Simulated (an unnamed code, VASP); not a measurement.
# TaN: VASP beside the unnamed code

One calculation is typed for both programs; each brings its own data sets. How far apart do they land? The cell is taken from a series of runs on this material, whose earlier steps may have relaxed, scaled, displaced or heated it; both programs get it as it stands.

Main program and level: unnamed code; plane waves, with VASP 6.6.1 beside it; LDA.

### 1. The starting structure

Symmetry: P-62m, No. 189, hexagonal system. Conventional cell: a = 5.073 Å, b = 5.073 Å, c = 2.843 Å, α = 90.00°, β = 90.00°, γ = 120.00°. Nearest to N lie 5 Ta at 2.00 to 2.11 Å. Ta has 6 N at 2.11 Å nearest. Ta has 3 N at 2.00 Å nearest. Farther neighbours and most contacts between anions are not listed.

### 2. VASP: zone-centre phonons, LDA

Second derivatives magnify differences that forces hide, and they need a tight electronic threshold.

Lines of VASP's logs that name or quote its potential files are left out.

Contents of INCAR:

```
SYSTEM = TaN
PREC = Accurate
ENCUT = 600
EDIFF = 1E-08
NELM = 120
ISMEAR = 1
SIGMA = 0.2
LREAL = .FALSE.
ALGO = Normal
GGA = PW92
NBANDS = 30
LASPH = .TRUE.
LORBIT = 11
LWAVE = .FALSE.
LCHARG = .FALSE.
ISIF = 2
IBRION = 8
GGA_COMPAT = .FALSE.
KPAR = 2
```

Contents of POSCAR:

```
TaN
1.0
    5.0728264795      0.0000000000      0.0000000000
   -2.5364132398      4.3931966002      0.0000000000
    0.0000000000      0.0000000000      2.8430620931
N Ta
3 3
Direct
    0.3952324181      0.0000000000      0.0000000000
    0.6047675819      0.6047675819      0.0000000000
    0.0000000000      0.3952324181      0.0000000000
    0.3333333333      0.6666666667      0.5000000000
    0.6666666667      0.3333333333      0.5000000000
    0.0000000000      0.0000000000      0.0000000000
```

Contents of KPOINTS:

```
Automatic mesh
0
Gamma
9 9 12
0 0 0
```

The projector-augmented-wave data sets are N and Ta_pv (LDA family, release 64).

Command:

```bash
$ mpirun -np 2 vasp_std
```

Numbers of over 12 decimals in the logs are rounded to 6 here.

Output:

```text
[banner, memory and clock lines left out]
running    2 mpi-ranks, on    1 nodes
 distrk:  each k-point on    1 cores,    2 groups
 distr:  one band on    1 cores,    1 groups

 POSCAR found type information on POSCAR N Ta
 POSCAR found :  2 types and       6 ions
|                                                                             |
|               ----> ADVICE to this user running VASP <----                  |
|                                                                             |
|     You enforced a specific xc type in the INCAR file but a different       |
|     [... a line on the potential file left out ...]
|     I HOPE YOU KNOW WHAT YOU ARE DOING!                                     |
|                                                                             |

 LDA part: xc-table for (Slater(with rela. corr.)+PW92), standard interpolation
 POSCAR, INCAR and KPOINTS ok, starting setup
 FFT: planning ... GRIDC
 FFT: planning ... GRID_SOFT
 FFT: planning ... GRID
 WAVECAR not read
 entering main loop
       N       E                     dE             d eps       ncg     rms          rms(c)
DAV:   1     0.478149753964E+03    0.47815E+03   -0.28924E+04  5040   0.189E+03
DAV:   2    -0.520345859826E+02   -0.53018E+03   -0.51033E+03  5824   0.511E+02
DAV:   3    -0.832427865177E+02   -0.31208E+02   -0.30648E+02  6054   0.115E+02
DAV:   4    -0.838971747253E+02   -0.65439E+00   -0.64863E+00  6228   0.158E+01
DAV:   5    -0.839126986772E+02   -0.15524E-01   -0.15513E-01  6192   0.193E+00    0.497E+01
DAV:   6    -0.743315632916E+02    0.95811E+01   -0.54961E+01  6044   0.413E+01    0.218E+01
DAV:   7    -0.740986411362E+02    0.23292E+00   -0.24233E+00  6082   0.901E+00    0.114E+01
DAV:   8    -0.740221139060E+02    0.76527E-01   -0.27319E-01  6182   0.369E+00    0.956E-01
DAV:   9    -0.740114328374E+02    0.10681E-01   -0.34361E-02  6510   0.160E+00    0.353E-01
DAV:  10    -0.740108983947E+02    0.53444E-03   -0.10281E-02  6090   0.523E-01    0.136E-01
DAV:  11    -0.740106462797E+02    0.25211E-03   -0.24703E-03  6198   0.303E-01    0.457E-02
DAV:  12    -0.740106205135E+02    0.25766E-04   -0.18526E-04  6142   0.807E-02    0.133E-02
DAV:  13    -0.740106210020E+02   -0.48848E-06   -0.87092E-06  6276   0.182E-02    0.350E-03
DAV:  14    -0.740106209875E+02    0.14443E-07   -0.58644E-07  6438   0.524E-03    0.125E-03
DAV:  15    -0.740106209760E+02    0.11565E-07   -0.49424E-08  5474   0.158E-03    0.342E-04
DAV:  16    -0.740106209742E+02    0.17253E-08   -0.99452E-09  4020   0.624E-04
   1 F= -.74010621E+02 E0= -.74011629E+02  d E =0.302369E-02
 Linear response reoptimize wavefunctions to high precision
DAV:   1    -0.740106209744E+02   -0.14825E-09   -0.15912E-09  3966   0.253E-04
DAV:   2    -0.740106209744E+02   -0.10914E-10   -0.39050E-10  3876   0.107E-04
 Linear response DOF=           7
 Linear response progress:
  Degree of freedom:   1/  7
       N       E                     dE             d eps       ncg     rms          rms(c)
RMM:   1    -0.251859996434E+00   -0.25186E+00    0.12505E-01 21565   0.245E+00
RMM:   2    -0.243745244974E+00    0.81148E-02   -0.13572E-02 17358   0.498E-01    0.409E-01
RMM:   3    -0.244671369188E+00   -0.92612E-03   -0.32572E-03 18089   0.227E-01    0.245E-01
RMM:   4    -0.245908313603E+00   -0.12369E-02   -0.78117E-04 17137   0.120E-01    0.690E-02
RMM:   5    -0.246226700058E+00   -0.31839E-03   -0.11630E-04 19104   0.434E-02    0.267E-02
RMM:   6    -0.246217259423E+00    0.94406E-05   -0.17875E-05 19673   0.165E-02    0.517E-03
RMM:   7    -0.246188752106E+00    0.28507E-04   -0.21129E-06 17881   0.612E-03    0.116E-03
RMM:   8    -0.246187120088E+00    0.16320E-05   -0.41165E-07 21001   0.204E-03    0.551E-04
RMM:   9    -0.246188474334E+00   -0.13542E-05   -0.44166E-07 19376   0.606E-04    0.226E-04
RMM:  10    -0.246188041288E+00    0.43305E-06    0.14895E-07 19699   0.275E-04    0.774E-05
RMM:  11    -0.246188249774E+00   -0.20849E-06   -0.11192E-07 20237   0.149E-04    0.264E-05
RMM:  12    -0.246188289404E+00   -0.39630E-07    0.21804E-08 20399   0.917E-05    0.624E-06
RMM:  13    -0.246188301896E+00   -0.12492E-07   -0.26412E-08 21080   0.711E-05    0.255E-06
RMM:  14    -0.246188299544E+00    0.23515E-08   -0.27542E-09 20578   0.644E-05    0.104E-06
 first order change of Fermi-energy  -0.10271E-02
 force on displaced ion       1 direction 1 : -23.634   0.000   0.000
 Linear response progress:
  Degree of freedom:   2/  7
       N       E                     dE             d eps       ncg     rms          rms(c)
RMM:   1    -0.250384971506E+00   -0.25038E+00    0.15601E-01 35609   0.247E+00
RMM:   2    -0.243343584337E+00    0.70414E-02   -0.16952E-02 28773   0.539E-01    0.451E-01
RMM:   3    -0.244093480986E+00   -0.74990E-03   -0.35996E-03 29890   0.249E-01    0.280E-01
[...]
Linear response progress:
  Degree of freedom:   3/  7
       N       E                     dE             d eps       ncg     rms          rms(c)
RMM:   1    -0.234955726851E+00   -0.23496E+00    0.14304E-01 33648   0.241E+00
RMM:   2    -0.228421409755E+00    0.65343E-02   -0.11555E-02 26986   0.480E-01    0.263E-01
RMM:   3    -0.229350215199E+00   -0.92881E-03   -0.25884E-03 27835   0.214E-01    0.138E-01
RMM:   5    -0.230903970718E+00   -0.63970E-04   -0.12430E-04 30738   0.392E-02    0.789E-03
[...]
first order change of Fermi-energy  -0.44281E-03
 force on displaced ion       4 direction 1 : -33.056  -0.001   0.000
 Linear response progress:
  Degree of freedom:   5/  7
       N       E                     dE             d eps       ncg     rms          rms(c)
RMM:   1    -0.139906008486E+00   -0.13991E+00    0.10336E+01 10778   0.193E+01
RMM:   2    -0.165920412326E+00   -0.26014E-01   -0.40204E-02 17162   0.122E+00    0.140E-01
RMM:   3    -0.165351607797E+00    0.56880E-03   -0.70535E-03 18733   0.313E-01    0.763E-02
RMM:   4    -0.164812776591E+00    0.53883E-03   -0.90063E-04 21488   0.118E-01    0.268E-02
RMM:   5    -0.164638733473E+00    0.17404E-03   -0.74337E-05 20791   0.284E-02    0.711E-03
RMM:   6    -0.164596144565E+00    0.42589E-04   -0.34842E-05 20977   0.107E-02    0.123E-03
RMM:   7    -0.164595542332E+00    0.60223E-06   -0.20681E-05 20907   0.412E-03    0.491E-04
RMM:   8    -0.164595708823E+00   -0.16649E-06   -0.13524E-05 21160   0.182E-03    0.175E-04
RMM:   9    -0.164596428947E+00   -0.72012E-06   -0.80050E-06 22266   0.939E-04    0.708E-05
RMM:  10    -0.164596933462E+00   -0.50452E-06   -0.49070E-06 19756   0.576E-04    0.214E-05
RMM:  11    -0.164597051881E+00   -0.11842E-06   -0.31325E-06 21965   0.354E-04    0.129E-05
RMM:  12    -0.164597051344E+00    0.53755E-09   -0.18651E-06 22500   0.241E-04    0.621E-06
RMM:  13    -0.164597119093E+00   -0.67749E-07   -0.13406E-06 21265   0.192E-04    0.284E-06
RMM:  14    -0.164597086273E+00    0.32819E-07   -0.87590E-07 22160   0.153E-04    0.228E-06
RMM:  15    -0.164597100808E+00   -0.14534E-07   -0.71540E-07 22215   0.132E-04    0.250E-06
RMM:  16    -0.164597059065E+00    0.41743E-07   -0.46279E-07 21927   0.121E-04    0.724E-06
RMM:  17    -0.164597076826E+00   -0.17761E-07   -0.42105E-07 22014   0.111E-04    0.539E-06
RMM:  18    -0.164597074512E+00    0.23138E-08   -0.25967E-07 22645   0.106E-04    0.436E-06
RMM:  19    -0.164597081239E+00   -0.67267E-08   -0.28024E-07 21833   0.102E-04    0.419E-06
RMM:  20    -0.164597073113E+00    0.81266E-08   -0.20180E-07 20245   0.991E-05    0.466E-06
 first order change of Fermi-energy   0.19070E-03
 force on displaced ion       4 direction 3 :  -0.000   0.000 -28.321
 Linear response progress:
  Degree of freedom:   6/  7
       N       E                     dE             d eps       ncg     rms          rms(c)
RMM:   1    -0.176583269618E+00   -0.17658E+00    0.10752E+01 10853   0.184E+01
RMM:   2    -0.208709085076E+00   -0.32126E-01   -0.53220E-02 16915   0.127E+00    0.310E-01
RMM:   3    -0.208383894563E+00    0.32519E-03   -0.89748E-03 18824   0.292E-01    0.183E-01
RMM:   4    -0.207992050561E+00    0.39184E-03   -0.93546E-04 19355   0.129E-01    0.640E-02
RMM:   5    -0.207879726886E+00    0.11232E-03   -0.13445E-04 20288   0.424E-02    0.254E-02
RMM:   6    -0.207833188899E+00    0.46538E-04   -0.39880E-05 20750   0.179E-02    0.464E-03
RMM:   7    -0.207830670128E+00    0.25188E-05   -0.69029E-06 19954   0.101E-02    0.217E-03
RMM:   8    -0.207830775399E+00   -0.10527E-06   -0.32897E-06 19871   0.483E-03    0.699E-04
RMM:   9    -0.207833239268E+00   -0.24639E-05    0.60115E-07 20703   0.222E-03    0.484E-04
RMM:  10    -0.207834156880E+00   -0.91761E-06    0.75005E-07 19698   0.141E-03    0.210E-04
RMM:  11    -0.207834847622E+00   -0.69074E-06    0.75695E-08 21161   0.676E-04    0.140E-04
RMM:  12    -0.207835020760E+00   -0.17314E-06   -0.16350E-07 20025   0.491E-04    0.196E-05
RMM:  13    -0.207835063627E+00   -0.42867E-07    0.24832E-07 21767   0.301E-04    0.130E-05
RMM:  14    -0.207835234654E+00   -0.17103E-06   -0.76099E-08 20836   0.225E-04    0.824E-06
RMM:  15    -0.207835171266E+00    0.63387E-07    0.14685E-07 21136   0.176E-04    0.833E-06
RMM:  16    -0.207835245722E+00   -0.74455E-07    0.35338E-08 21563   0.152E-04    0.394E-06
RMM:  17    -0.207835260652E+00   -0.14930E-07    0.14614E-07 22743   0.132E-04    0.184E-06
RMM:  18    -0.207835276456E+00   -0.15804E-07    0.81239E-08 22864   0.119E-04    0.149E-06
RMM:  19    -0.207835291449E+00   -0.14992E-07    0.11539E-07 22805   0.114E-04    0.635E-07
RMM:  20    -0.207835288739E+00    0.27097E-08    0.12603E-07 21796   0.108E-04    0.458E-07
RMM:  21    -0.207835289600E+00   -0.86093E-09    0.13535E-07 20750   0.105E-04    0.595E-07
RMM:  22    -0.207835290206E+00   -0.60578E-09    0.12332E-07 19834   0.103E-04    0.823E-07
RMM:  23    -0.207835289127E+00    0.10783E-08    0.97442E-08 20081   0.102E-04    0.128E-06
 first order change of Fermi-energy  -0.41077E-03
 force on displaced ion       6 direction 1 : -32.627  -0.000   0.000
 Linear response progress:
  Degree of freedom:   7/  7
       N       E                     dE             d eps       ncg     rms          rms(c)
RMM:   1    -0.124088654591E+00   -0.12409E+00    0.12928E+01  8106   0.165E+01
RMM:   2    -0.149790738025E+00   -0.25702E-01   -0.34482E-02 11237   0.101E+00    0.143E-01
RMM:   3    -0.148530529417E+00    0.12602E-02   -0.47915E-03 12595   0.250E-01    0.699E-02
RMM:   4    -0.147688346683E+00    0.84218E-03   -0.72664E-04 13724   0.106E-01    0.317E-02
RMM:   5    -0.147331650107E+00    0.35670E-03   -0.58159E-05 14472   0.301E-02    0.351E-03
RMM:   6    -0.147357735562E+00   -0.26085E-04   -0.73725E-06 13445   0.934E-03    0.113E-03
RMM:   7    -0.147361522130E+00   -0.37866E-05   -0.18818E-06 14818   0.336E-03    0.596E-04
RMM:   8    -0.147365444910E+00   -0.39228E-05   -0.83054E-07 14155   0.127E-03    0.118E-04
RMM:   9    -0.147365758265E+00   -0.31335E-06   -0.35986E-07 14931   0.623E-04    0.482E-05
RMM:  10    -0.147366143239E+00   -0.38497E-06   -0.19592E-07 14648   0.354E-04    0.145E-05
RMM:  11    -0.147366271487E+00   -0.12825E-06   -0.87252E-08 14664   0.235E-04    0.842E-06
RMM:  12    -0.147366303013E+00   -0.31526E-07   -0.53695E-08 15396   0.167E-04    0.564E-06
RMM:  13    -0.147366374583E+00   -0.71570E-07   -0.22071E-08 14792   0.131E-04    0.200E-06
RMM:  14    -0.147366355268E+00    0.19316E-07   -0.18980E-08 14429   0.108E-04    0.248E-06
RMM:  15    -0.147366368934E+00   -0.13666E-07   -0.75014E-09 14554   0.953E-05    0.183E-06
RMM:  16    -0.147366386968E+00   -0.18034E-07   -0.84309E-09 15054   0.877E-05    0.559E-07
RMM:  17    -0.147366397324E+00   -0.10356E-07   -0.36418E-09 14647   0.823E-05    0.491E-07
RMM:  18    -0.147366388925E+00    0.83990E-08   -0.59231E-09 13291   0.790E-05    0.647E-07
 first order change of Fermi-energy   0.52603E-03
 force on displaced ion       6 direction 3 :   0.000  -0.000 -12.462
 Linear response finished
```

[end of part 1 of 2]

[Lines on the potential files, build, host, timing and source positions are cut from VASP's logs without a mark.]

[Logs are printed without paths, hosts, clocks, repeated set-up lines and the standing remarks that a program may print on its own settings, such as how far it seeks lower states.]

[Hosts, paths, dates, database ids (printed as entryN), source tags and the programs' standing remarks are cut or masked in the printed files.]

[VASP runs that did not converge can be left out without a line of their own.]
